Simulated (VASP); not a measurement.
# Ge2W (I4/mmm) in VASP: single point with r2SCAN

Aim: the single point of Ge2W with r2SCAN.

Everything below comes from runs of VASP 6.6.1. Logs are shortened: lines on timing, memory, paths and dates and some standing lists are left out, and cuts for length are marked.

**1. The cell of the first run**

Symmetry: I4/mmm, No. 139, tetragonal system. Conventional cell: a = 3.324 Å, b = 3.324 Å, c = 8.179 Å, α = 90.00°, β = 90.00°, γ = 90.00°. Within 3.5 Å of Ge (site symmetry 4mm) lie 9 Ge at 2.65 to 3.32 Å and 5 W at 2.70 to 2.76 Å. W (site symmetry 4/mmm) has 10 Ge at 2.70 to 2.76 Å and 4 W at 3.32 Å within 3.6 Å.

**2. Single point, r2SCAN**

Input file POSCAR:

```
Ge2W
1.0
   -1.6617571503      1.6617571503      4.0892579053
    1.6617571503     -1.6617571503      4.0892579053
    1.6617571503      1.6617571503     -4.0892579053
Ge W
2 1
Direct
    0.3377759005      0.3377759005      0.0000000000
    0.6622240995      0.6622240995      0.0000000000
    0.0000000000      0.0000000000      0.0000000000
```

Input file INCAR.step1:

```
SYSTEM = Ge2W
PREC = Accurate
ENCUT = 550
ISMEAR = 0
SIGMA = 0.1
LREAL = .False.
LASPH = .True.
NELM = 120
NBANDS = 28
GGA = PE
ALGO = Normal
EDIFF = 1E-5
LWAVE = .True.
LCHARG = .False.
GGA_COMPAT = .False.
```

Input file INCAR.step2:

```
SYSTEM = Ge2W
PREC = Accurate
ENCUT = 550
EDIFF = 1E-6
ISMEAR = 0
SIGMA = 0.1
LREAL = .False.
LASPH = .True.
NELM = 120
ALGO = Normal
ISIF = 2
LWAVE = .False.
LCHARG = .False.
METAGGA = R2SCAN
LMIXTAU = .True.
NBANDS = 28
ISTART = 1
GGA_COMPAT = .False.
```

Input file KPOINTS:

```
regular mesh
0
Gamma
  14 14 14
  0 0 0
```

Potentials or basis: VASP PAW PBE potentials, release 64 (Ge_d, W_sv).

On the command line:

```console
$ cat potpaw_PBE.64/Ge_d/POTCAR potpaw_PBE.64/W_sv/POTCAR > POTCAR
$ cp INCAR.step1 INCAR
$ mpirun -np 1 vasp_std > vasp.out
$ cp INCAR.step2 INCAR
$ mpirun -np 1 vasp_std > vasp.out
```

OUTCAR:

```text
SYSTEM = Ge2W
   PREC = Accurate
   ENCUT = 550
   EDIFF = 1E-6
   ISMEAR = 0
   LREAL = .False.
   LASPH = .True.
   NELM = 120
   ISIF = 2
   METAGGA = R2SCAN
   ISTART = 1

 ion  position               nearest neighbor table
   1  0.338  0.338  0.000-   2 2.65   3 2.70   3 2.70   3 2.70   3 2.70   2 2.75   2 2.75   2 2.75
                             2 2.75   3 2.76
   2  0.662  0.662  0.000-   1 2.65   3 2.70   3 2.70   3 2.70   3 2.70   1 2.75   1 2.75   1 2.75
                             1 2.75   3 2.76
   3  0.000  0.000  0.000-   2 2.70   1 2.70   2 2.70   1 2.70   2 2.70   1 2.70   1 2.70   2 2.70
                             1 2.76   2 2.76

  LATTYP: Found a body centered tetragonal cell.
 ALAT       =     3.3235143006
 C/A-ratio  =     2.4608035564

  Lattice vectors:

 A1 = (  -1.6617571503,   1.6617571503,   4.0892579053)
 A2 = (   1.6617571503,  -1.6617571503,   4.0892579053)
 A3 = (   1.6617571503,   1.6617571503,  -4.0892579053)

Analysis of symmetry for initial positions (statically):
=====================================================================
 Subroutine PRICEL returns:
 Original cell was already a primitive cell.

 Routine SETGRP: Setting up the symmetry group for a
 body centered tetragonal supercell.

 Subroutine GETGRP returns: Found 16 space group operations
 (whereof 16 operations were pure point group operations)
 out of a pool of 16 trial point group operations.

The static configuration has the point symmetry D_4h.

Analysis of symmetry for dynamics (positions and initial velocities):
=====================================================================
 Subroutine PRICEL returns:
 Original cell was already a primitive cell.

 Routine SETGRP: Setting up the symmetry group for a
 body centered tetragonal supercell.

 Subroutine GETGRP returns: Found 16 space group operations
 (whereof 16 operations were pure point group operations)
 out of a pool of 16 trial point group operations.

The dynamic configuration has the point symmetry D_4h.

 Subroutine INISYM returns: Found 16 space group operations
 (whereof 16 operations are pure point group operations),
 and found     1 'primitive' translations

----------------------------------------------------------------------------------------

                                     Primitive cell

  volume of cell :      45.1689

[... 88 lines left out ...]
   ENCUT  =  550.0 eV  40.42 Ry    6.36 a.u.   9.02  9.02  9.02*2*pi/ulx,y,z
   NELM   =    120;   NELMIN=  2; NELMDL=  0     # of ELM steps
   EDIFF  = 0.1E-05   stopping-criterion for ELM
   LREAL  =      F    real-space projection
   EDIFFG = 0.1E-04   stopping-criterion for IOM
   NSW    =      0    number of steps for IOM
   IBRION =     -1    ionic relax: 0-MD 1-quasi-New 2-CG
   NFREE  =      0    steps in history (QN), initial steepest desc. (CG)
   ISIF   =      2    stress and relaxation
   ISYM   =      2    0-nonsym 1-usesym 2-fastsym
   POTIM  = 0.5000    time-step for ionic-motion
   TEBEG  =    0.0;   TEEND  =   0.0 temperature during run
   PSTRESS=    0.0 pullay stress
   NELECT =      42.0000    total number of electrons
   NUPDOWN=      -1.0000    fix difference up-down
   EMIN   =  10.00;   EMAX   =-10.00  energy-range for DOS
   EFERMI =   0.00;   METHOD = LEGACY
   ISMEAR =     0;   SIGMA  =   0.10  broadening in eV -4-tet -1-fermi 0-gaus
   EFERMI_NEDOS =   21; number of points for ismear=-14 and -15
   IALGO  =     38    algorithm
   IMIX   =      4    mixing-type and parameters
     AMIX     =   0.40;   BMIX     =  1.00
     AMIX_MAG =   1.60;   BMIX_MAG =  1.00
  volume/ion in A,a.u.               =      15.06       101.60
  Fermi-wavevector in a.u.,A,eV,Ry     =   1.597882  3.019559 34.738764  2.553227
  Thomas-Fermi vector in A             =   2.695419
   LORBIT       =      0    0 simple, 1 ext, 2 COOP (PROOUT), +10 PAW based schemes
   METAGGA = R2SCAN    functional components
   LHFCALC =     F    Hartree Fock is set to
   AEXX    =    0.0000 exact exchange contribution
   IVDW    =     0    specifies the selected vdW correction
   LEPSILON=     F    determine dielectric tensor
   LRPA    =     F    only Hartree local field effects (RPA)
 non-spin polarized calculation
 Gauss-broadening in eV      SIGMA  =   0.10
  energy-cutoff  :      550.00
  volume of cell :       45.17
 maximum number of plane-waves:      1340
   NGX = 19   NGY = 19   NGZ = 19

 number of electron      41.9999995 magnetization

 Free energy of the ion-electron system (eV)
  ---------------------------------------------------
  ext. energy  EPLUGINS =         0.00000000
  ---------------------------------------------------
  free energy    TOTEN  =       -78.73292623 eV

  energy without entropy =      -78.73039111  energy(sigma->0) =      -78.73165867

 E-fermi :  10.2253     XC(G=0): -14.3189

 val. band max:       10.2093769900   @ k =   0.2857   0.2857   0.1429
 cond. band min:      10.2368492759   @ k =  -0.2857   0.3571   0.2857
 fundamental gap:      0.0274722859
 Fermi energy:        10.2253464912

 k-point     1 :       0.0000    0.0000    0.0000
  band No.  band energies     occupation
      1     -65.7826      2.00000
      2     -29.3660      2.00000
      3     -29.3586      2.00000
      4     -29.3586      2.00000
      5     -15.4082      2.00000
      6     -15.3994      2.00000
[... 733 lines left out ...]
     27      18.0230      0.00000
     28      19.2273      0.00000

 [... further k-points ...]

------------------------ aborting loop because EDIFF is reached ----------------------------------------

  FORCE on cell =-STRESS in cart. coord.  units (eV):
  Direction    XX          YY          ZZ          XY          YZ          ZX
  --------------------------------------------------------------------------------------
  -------------------------------------------------------------------------------------
  Total        0.0745416      0.0745416      0.0579909      0.0000000      0.0000000      0.0000000
  in kB        2.6440513      2.6440513      2.0569838      0.0000000      0.0000000      0.0000000
  external PRESSURE =       2.4483621 kB  Pullay stress =       0.0000000 kB

 VOLUME and BASIS-vectors are now :
 -----------------------------------------------------------------------------
  energy-cutoff  :      550.00
  volume of cell :       45.17
      direct lattice vectors                 reciprocal lattice vectors
    -1.661757150  1.661757150  4.089257905     0.000000000  0.300886324  0.122271574
     1.661757150 -1.661757150  4.089257905     0.300886324  0.000000000  0.122271574
     1.661757150  1.661757150 -4.089257905     0.300886324  0.300886324  0.000000000

 POSITION                                       TOTAL-FORCE (eV/Angst)
 -----------------------------------------------------------------------------------
      0.00000      0.00000      2.76251        -0.000000     -0.000000     -0.016140
      0.00000      0.00000      5.41601        -0.000000     -0.000000      0.016140
      0.00000      0.00000      0.00000         0.000000      0.000000     -0.000000
 -----------------------------------------------------------------------------------
    total drift:                                0.000000     -0.000000      0.000000

  FREE ENERGIE OF THE ION-ELECTRON SYSTEM (eV)
  ---------------------------------------------------
  free  energy   TOTEN  =       -78.7329262350 eV

  energy  without entropy=      -78.7303911054  energy(sigma->0) =      -78.73165867
```

OUTCAR.step1:

```text
SYSTEM = Ge2W
   PREC = Accurate
   ENCUT = 550
   ISMEAR = 0
   LREAL = .False.
   LASPH = .True.
   NELM = 120
[... 971 lines left out ...]
      0.00000      0.00000      2.76251        -0.000000     -0.000000     -0.134775
      0.00000      0.00000      5.41601        -0.000000     -0.000000      0.134775
      0.00000      0.00000      0.00000         0.000000      0.000000      0.000000
 -----------------------------------------------------------------------------------
    total drift:                                0.000000     -0.000000      0.000000

  FREE ENERGIE OF THE ION-ELECTRON SYSTEM (eV)
  ---------------------------------------------------
  free  energy   TOTEN  =       -21.7367410283 eV

  energy  without entropy=      -21.7322257651  energy(sigma->0) =      -21.73448340
```

OSZICAR.step1:

```text
N       E                     dE             d eps       ncg     rms          rms(c)
DAV:   1     0.349426608840E+03    0.34943E+03   -0.21407E+04 16856   0.407E+03
DAV:   2     0.233028193038E+02   -0.32612E+03   -0.31712E+03 13676   0.724E+02
DAV:   3    -0.209743990630E+02   -0.44277E+02   -0.43450E+02 15076   0.176E+02
DAV:   4    -0.225261264764E+02   -0.15517E+01   -0.15372E+01 16068   0.346E+01
DAV:   5    -0.225521992770E+02   -0.26073E-01   -0.26047E-01 15844   0.502E+00    0.198E+01
DAV:   6    -0.218609447810E+02    0.69125E+00   -0.33409E+00 14800   0.929E+00    0.606E+00
DAV:   7    -0.217666211344E+02    0.94324E-01   -0.40200E-01 17088   0.593E+00    0.398E+00
DAV:   8    -0.217377610695E+02    0.28860E-01   -0.78002E-02 15120   0.192E+00    0.250E-01
DAV:   9    -0.217367771919E+02    0.98388E-03   -0.54678E-03 17920   0.107E+00    0.111E-01
DAV:  10    -0.217367492158E+02    0.27976E-04   -0.36447E-04 16672   0.156E-01    0.473E-02
DAV:  11    -0.217367410283E+02    0.81874E-05   -0.77877E-05 18416   0.124E-01
   1 F= -.21736741E+02 E0= -.21734483E+02  d E =-.451526E-02
```

Run time: 35 min. Hardware: 1 thread of Oxide Virtual Turin-like, shared host; peak memory 0.42 GiB.

Results:

```yaml
Free_energy: -78.7329 eV
Pressure: 0.2 GPa
Largest_force: 0.016 eV/Å
Band_gap_on_the_k_mesh: zero (bands 21 and 22 overlap by 1.20 eV)
```

Forces in eV/Å, atoms in the order of the input:
```
Ge   0.000  0.000 -0.016
Ge   0.000  0.000  0.016
W    0.000  0.000  0.000
```

Levels at points of the mesh, in eV from the Fermi level:
| k point | band 18 | band 19 | band 20 | band 21 | band 22 | band 23 | band 24 | band 25 |
| --- | --- | --- | --- | --- | --- | --- | --- | --- |
| (0.00, 0.00, 0.00) | -2.93 | -2.74 | -2.74 | 0.62 | 2.47 | 3.31 | 3.31 | 4.28 |
| (0.50, 0.00, 0.00) | -5.03 | -2.68 | -2.44 | -0.07 | 2.45 | 3.31 | 3.34 | 3.71 |
| (0.50, 0.50, 0.00) | -5.95 | -4.77 | -3.11 | -1.80 | 2.70 | 2.74 | 2.85 | 4.05 |
| (0.50, 0.50, 0.50) | -1.96 | -0.88 | -0.88 | -0.53 | -0.53 | 0.66 | 3.08 | 4.32 |

Caveat: the PAW data sets were made with another functional, which shifts forces and pressure a little; spin-orbit coupling is left out, which moves the levels of the heavy elements.

The gap in the log of VASP goes by the Fermi energy; the results here count the filled bands.